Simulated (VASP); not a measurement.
# Si (I4_1/amd) in VASP: notebook, part 2 of 2

VASP 6.6.1. Earlier steps stand in the parts before.

**3. Single point, PBE (21.43 Å³/atom)**

File INCAR:

```
SYSTEM = Si
ALGO = Normal
EDIFF = 1E-6
ENCUT = 520
GGA = PE
ISIF = 2
ISMEAR = 0
LASPH = .True.
LCHARG = .False.
LREAL = .False.
LWAVE = .False.
NBANDS = 11
NELM = 80
PREC = Accurate
SIGMA = 0.05
```

File KPOINTS:

```
k-points
0
Gamma
  10 10 10
  0 0 0
```

File POSCAR:

```
Si
1.0
    0.0000000000      2.6785367904      2.9876399360
    2.6785367904      0.0000000000      2.9876399360
    2.6785367904      2.6785367904      0.0000000000
Si
2
Direct
    0.5000000000      0.5000000000      0.5000000000
    0.7500000000      0.7500000000      0.7500000000
```

Potentials or basis: VASP PAW PBE potentials, release 64 (Si).

The run is started by

```console
$ cat potpaw_PBE.64/Si/POTCAR > POTCAR
$ mpirun -np 1 vasp_std > vasp.out
```

OUTCAR:

```text
SYSTEM = Si
   EDIFF = 1E-6
   ENCUT = 520
   GGA = PE
   ISIF = 2
   ISMEAR = 0
   LASPH = .True.
   LREAL = .False.
   NELM = 80
   PREC = Accurate

 ion  position               nearest neighbor table
   1  0.500  0.500  0.500-   2 2.41   2 2.41   2 2.41   2 2.41
   2  0.750  0.750  0.750-   1 2.41   1 2.41   1 2.41   1 2.41

  LATTYP: Found a body centered tetragonal cell.
 ALAT       =     3.7880230563
 C/A-ratio  =     1.5774138075

  Lattice vectors:

 A1 = (  -2.6785367904,   0.0000000000,   2.9876399360)
 A2 = (   2.6785367904,   0.0000000000,   2.9876399360)
 A3 = (   0.0000000000,   2.6785367904,  -2.9876399360)

Analysis of symmetry for initial positions (statically):
=====================================================================
 Subroutine PRICEL returns:
 Original cell was already a primitive cell.

 Routine SETGRP: Setting up the symmetry group for a
 body centered tetragonal supercell.

 Subroutine GETGRP returns: Found 16 space group operations
 (whereof  8 operations were pure point group operations)
 out of a pool of 16 trial point group operations.

The static configuration has the point symmetry D_2d.
 The point group associated with its full space group is D_4h.

Analysis of symmetry for dynamics (positions and initial velocities):
=====================================================================
 Subroutine PRICEL returns:
 Original cell was already a primitive cell.

 Routine SETGRP: Setting up the symmetry group for a
 body centered tetragonal supercell.

 Subroutine GETGRP returns: Found 16 space group operations
 (whereof  8 operations were pure point group operations)
 out of a pool of 16 trial point group operations.

The dynamic configuration has the point symmetry D_2d.
 The point group associated with its full space group is D_4h.

 Subroutine INISYM returns: Found 16 space group operations
 (whereof  8 operations are pure point group operations),
 and found     1 'primitive' translations

----------------------------------------------------------------------------------------

                                     Primitive cell

  volume of cell :      42.8700

  direct lattice vectors                    reciprocal lattice vectors
     0.000000000  2.678536790  2.987639936    -0.186669081  0.186669081  0.167356178
     2.678536790  0.000000000  2.987639936     0.186669081 -0.186669081  0.167356178
     2.678536790  2.678536790  0.000000000     0.186669081  0.186669081 -0.167356178

  length of vectors
     4.012549280  4.012549280  3.788023056     0.312568043  0.312568043  0.312568043

  position of ions in fractional coordinates (direct lattice)
     0.500000000  0.500000000  0.500000000
     0.750000000  0.750000000  0.750000000

  ion indices of the primitive-cell ions
   primitive index   ion index
                 1           1
                 2           2

----------------------------------------------------------------------------------------

 KPOINTS: k-points

Automatic generation of k-mesh.
 Grid dimensions read from file:
 generate k-points for:   10   10   10

 Generating k-lattice:

  Cartesian coordinates                     Fractional coordinates (reciprocal lattice)
    -0.018666908  0.018666908  0.016735618     0.100000000  0.000000000  0.000000000
     0.018666908 -0.018666908  0.016735618     0.000000000  0.100000000  0.000000000
     0.018666908  0.018666908 -0.016735618     0.000000000  0.000000000  0.100000000

  Length of vectors
     0.031256804  0.031256804  0.031256804

  Shift w.r.t. Gamma in fractional coordinates (k-lattice)
     0.000000000  0.000000000  0.000000000

 Subroutine IBZKPT returns following result:
 ===========================================

 Found    102 irreducible k-points:

 Following reciprocal coordinates:
            Coordinates               Weight
  0.000000  0.000000  0.000000      1.000000
  0.100000  0.000000  0.000000      8.000000
  0.200000  0.000000  0.000000      8.000000
  0.300000 -0.000000  0.000000      8.000000
  0.400000 -0.000000  0.000000      8.000000
  0.500000 -0.000000  0.000000      4.000000
[... 16 lines left out ...]
  0.300000  0.300000  0.000000      2.000000
  0.400000  0.300000  0.000000      8.000000
 [... further k-points ...]
   k-points           NKPTS =    102   k-points in BZ     NKDIM =    102   number of bands    NBANDS=     11
   number of dos      NEDOS =    301   number of ions     NIONS =      2
   total plane-waves  NPLWV =  25200
   dimension x,y,z NGX =    30 NGY =   30 NGZ =   28
   dimension x,y,z NGXF=    60 NGYF=   60 NGZF=   56
   ions per type =               2
   NGX,Y,Z   is equivalent  to a cutoff of  12.43, 12.43, 12.29 a.u.
   NGXF,Y,Z  is equivalent  to a cutoff of  24.86, 24.86, 24.58 a.u.
 SYSTEM =  Si
   PREC   = accura    normal or accurate (medium, high low for compatibility)
   ISTART =      0    job   : 0-new  1-cont  2-samecut
   ICHARG =      2    charge: 1-file 2-atom 10-const
   ISPIN  =      1    spin polarized calculation?
   LNONCOLLINEAR =      F non collinear calculations
   LSORBIT =      F    spin-orbit coupling
   LASPH  =      T    aspherical Exc in radial PAW
   ENCUT  =  520.0 eV  38.22 Ry    6.18 a.u.   7.46  7.46  7.04*2*pi/ulx,y,z
   NELM   =     80;   NELMIN=  2; NELMDL= -5     # of ELM steps
   EDIFF  = 0.1E-05   stopping-criterion for ELM
   LREAL  =      F    real-space projection
   EDIFFG = 0.1E-04   stopping-criterion for IOM
   NSW    =      0    number of steps for IOM
   IBRION =     -1    ionic relax: 0-MD 1-quasi-New 2-CG
   NFREE  =      0    steps in history (QN), initial steepest desc. (CG)
   ISIF   =      2    stress and relaxation
   ISYM   =      2    0-nonsym 1-usesym 2-fastsym
   POTIM  = 0.5000    time-step for ionic-motion
   TEBEG  =    0.0;   TEEND  =   0.0 temperature during run
   PSTRESS=    0.0 pullay stress
   NELECT =       8.0000    total number of electrons
   NUPDOWN=      -1.0000    fix difference up-down
   EMIN   =  10.00;   EMAX   =-10.00  energy-range for DOS
   EFERMI =   0.00;   METHOD = LEGACY
   ISMEAR =     0;   SIGMA  =   0.05  broadening in eV -4-tet -1-fermi 0-gaus
   EFERMI_NEDOS =   21; number of points for ismear=-14 and -15
   IALGO  =     38    algorithm
   IMIX   =      4    mixing-type and parameters
     AMIX     =   0.40;   BMIX     =  1.00
     AMIX_MAG =   1.60;   BMIX_MAG =  1.00
  volume/ion in A,a.u.               =      21.43       144.65
  Fermi-wavevector in a.u.,A,eV,Ry     =   0.935521  1.767879 11.907820  0.875200
  Thomas-Fermi vector in A             =   2.062437
   LORBIT       =      0    0 simple, 1 ext, 2 COOP (PROOUT), +10 PAW based schemes
   GGA     = PE    functional components
   LHFCALC =     F    Hartree Fock is set to
   AEXX    =    0.0000 exact exchange contribution
   IVDW    =     0    specifies the selected vdW correction
   LEPSILON=     F    determine dielectric tensor
   LRPA    =     F    only Hartree local field effects (RPA)
 non-spin polarized calculation
 Gauss-broadening in eV      SIGMA  =   0.05
  energy-cutoff  :      520.00
  volume of cell :       42.87
 maximum number of plane-waves:      1166
 NGX is ok and might be reduce to    30
   NGX = 15   NGY = 15   NGZ = 15

 number of electron       8.0000000 magnetization

 Free energy of the ion-electron system (eV)
  ---------------------------------------------------
  ext. energy  EPLUGINS =         0.00000000
  ---------------------------------------------------
  free energy    TOTEN  =       -10.71231331 eV

  energy without entropy =      -10.71226721  energy(sigma->0) =      -10.71229026

 E-fermi :   5.5135     XC(G=0):  -9.1577

 val. band max:        5.4641152262   @ k =   0.0000   0.0000   0.0000
 cond. band min:       5.5750718657   @ k =   0.4000   0.0000   0.4000
 fundamental gap:      0.1109566396
 Fermi energy:         5.5134749559

 k-point     1 :       0.0000    0.0000    0.0000
  band No.  band energies     occupation
      1      -6.3275      2.00000
      2       4.6180      2.00000
      3       5.4641      1.83732
      4       5.4641      1.83732
      5       7.5836      0.00000
      6       7.6265      0.00000
      7       7.6265      0.00000
      8       8.0214      0.00000
      9      11.9093      0.00000
     10      12.8747      0.00000
     11      13.8388      0.00000
[... 309 lines left out ...]
 k-point    24 :       0.4000    0.3000    0.0000
  band No.  band energies     occupation
      1      -4.4974      2.00000
      2      -0.5964      2.00000
      3       2.8350      2.00000
      4       3.4108      2.00000
      5       6.9125      0.00000
      6       7.9349      0.00000
      7      11.5195      0.00000
      8      12.0262      0.00000
      9      14.5928      0.00000
     10      15.7728      0.00000
     11      16.4539      0.00000

 [... further k-points ...]
[... 5 lines left out ...]
  --------------------------------------------------------------------------------------
  -------------------------------------------------------------------------------------
  Total        0.0068479      0.0068479     -3.2256068      0.0000000      0.0000000      0.0000000
  in kB        0.2559259      0.2559259   -120.5503644      0.0000000      0.0000000      0.0000000
  external PRESSURE =     -40.0128375 kB  Pullay stress =       0.0000000 kB

 VOLUME and BASIS-vectors are now :
 -----------------------------------------------------------------------------
  energy-cutoff  :      520.00
  volume of cell :       42.87
      direct lattice vectors                 reciprocal lattice vectors
     0.000000000  2.678536790  2.987639936    -0.186669081  0.186669081  0.167356178
     2.678536790  0.000000000  2.987639936     0.186669081 -0.186669081  0.167356178
     2.678536790  2.678536790  0.000000000     0.186669081  0.186669081 -0.167356178

 POSITION                                       TOTAL-FORCE (eV/Angst)
 -----------------------------------------------------------------------------------
      2.67854      2.67854      2.98764        -0.000000     -0.000000      0.000000
      4.01781      4.01781      4.48146         0.000000      0.000000     -0.000000
 -----------------------------------------------------------------------------------
    total drift:                                0.000000     -0.000000     -0.000000

  FREE ENERGIE OF THE ION-ELECTRON SYSTEM (eV)
  ---------------------------------------------------
  free  energy   TOTEN  =       -10.7123133102 eV

  energy  without entropy=      -10.7122672099  energy(sigma->0) =      -10.71229026
```

stdout:

```text
POSCAR found type information on POSCAR Si
 POSCAR found :  1 types and       2 ions
 scaLAPACK will be used
 LDA part: xc-table for (Slater+PW92), standard interpolation
 POSCAR, INCAR and KPOINTS ok, starting setup
 FFT: planning ... GRIDC
 FFT: planning ... GRID_SOFT
 FFT: planning ... GRID
 WAVECAR not read
 entering main loop
```

It took 32 s on 1 thread of Intel Xeon 8259CL, shared host; peak memory 0.18 GiB.

Results:

```
Free energy            : -10.7123 eV
Pressure               : -4.0 GPa
Band gap on the k mesh : 0.11 eV (least direct gap 1.55 eV)
```

Levels at points of the mesh, in eV from the valence-band top:
```tsv
k point	band 1	band 2	band 3	band 4	band 5	band 6	band 7	band 8	band 9
(0.00, 0.00, 0.00)	-11.79	-0.85	0.00	0.00	2.12	2.16	2.16	2.56	6.45
(0.50, 0.00, 0.00)	-9.61	-6.95	-1.93	-0.89	0.65	3.10	3.46	7.44	9.62
(0.50, 0.50, 0.00)	-8.28	-8.28	-2.41	-2.41	1.12	1.12	9.22	9.22	10.15
(0.50, 0.00, 0.50)	-7.68	-7.68	-3.18	-3.18	0.29	0.29	8.36	8.36	10.48
```

Caveat: the cell stands under tension. A k mesh can miss the band edges.

**4. Single point, PBE (21.43 Å³/atom)**

File INCAR:

```
SYSTEM = Si
PREC = Accurate
ENCUT = 520
EDIFF = 1E-6
ISMEAR = 0
SIGMA = 0.05
LREAL = .FALSE.
LASPH = .TRUE.
NELM = 60
ALGO = Normal
ISIF = 2
LWAVE = .FALSE.
LCHARG = .FALSE.
GGA = PE
NBANDS = 11
```

File KPOINTS:

```
Automatic mesh
0
G
  10 10 10
  0 0 0
```

File POSCAR:

```
Si
1.0
    0.0000000000      2.8460639131      2.6462702264
    2.8460639131      0.0000000000      2.6462702264
    2.8460639131      2.8460639131      0.0000000000
Si
2
Direct
    0.5000000000      0.5000000000      0.5000000000
    0.7500000000      0.7500000000      0.7500000000
```

The run is started by

```console
$ cat potpaw_PBE.64/Si/POTCAR > POTCAR
$ mpirun -np 1 vasp_std > vasp.out
```

It took 68 s on 1 thread of Intel Xeon 8259CL, shared host; peak memory 0.18 GiB.

The run converged. Its results:

| Quantity | Value |
| --- | --- |
| Free energy | -10.7831 eV |
| Pressure | -3.9 GPa |
| Band gap on the k mesh | zero (bands 4 and 5 overlap by 0.03 eV) |

Stress tensor (GPa, compression positive):
```
-5.95  0.00  0.00
 0.00 -5.95  0.00
 0.00  0.00  0.13
```

Levels at points of the mesh, in eV from the Fermi level:
```csv
k point,band 1,band 2,band 3,band 4,band 5,band 6,band 7,band 8
"(0.00, 0.00, 0.00)",-11.77,-0.42,-0.42,0.04,2.10,2.27,2.38,2.38
"(0.50, 0.00, 0.00)",-9.60,-6.93,-1.71,-1.10,0.89,2.85,3.50,7.42
"(0.50, 0.50, 0.00)",-7.61,-7.61,-3.27,-3.27,0.21,0.21,9.20,9.20
"(0.50, 0.00, 0.50)",-8.00,-8.00,-2.75,-2.75,0.76,0.76,8.82,8.82
```

Caveat: the cell stands under tension; semilocal functionals underestimate gaps, so a narrow gap can read as zero.

**5. Summary**

```tsv
cell	gap on the mesh (eV)	pressure (GPa)
a = 3.906, b = 3.906, c = 3.976 Å, angles 59.4, 59.4, 61.2°, 2 atoms	0.33	-3.8
a = 4.013, b = 4.013, c = 3.788 Å, angles 61.8, 61.8, 56.3°, 2 atoms	0.11	-4.0
a = 3.886, b = 3.886, c = 4.025 Å, angles 58.8, 58.8, 62.4°, 2 atoms	none	-3.9
```

Alike in all rows: task single point; level PBE; potentials or basis VASP PAW PBE potentials, release 64 (Si); no spin polarisation; k mesh 10 × 10 × 10; cutoff (eV) 520; smearing gaussian 0.05 eV.

Caveats: the cell stands under tension; semilocal functionals underestimate gaps, so a narrow gap can read as zero (at least some runs).

Absolute energies hang on the potentials; compare differences alone.
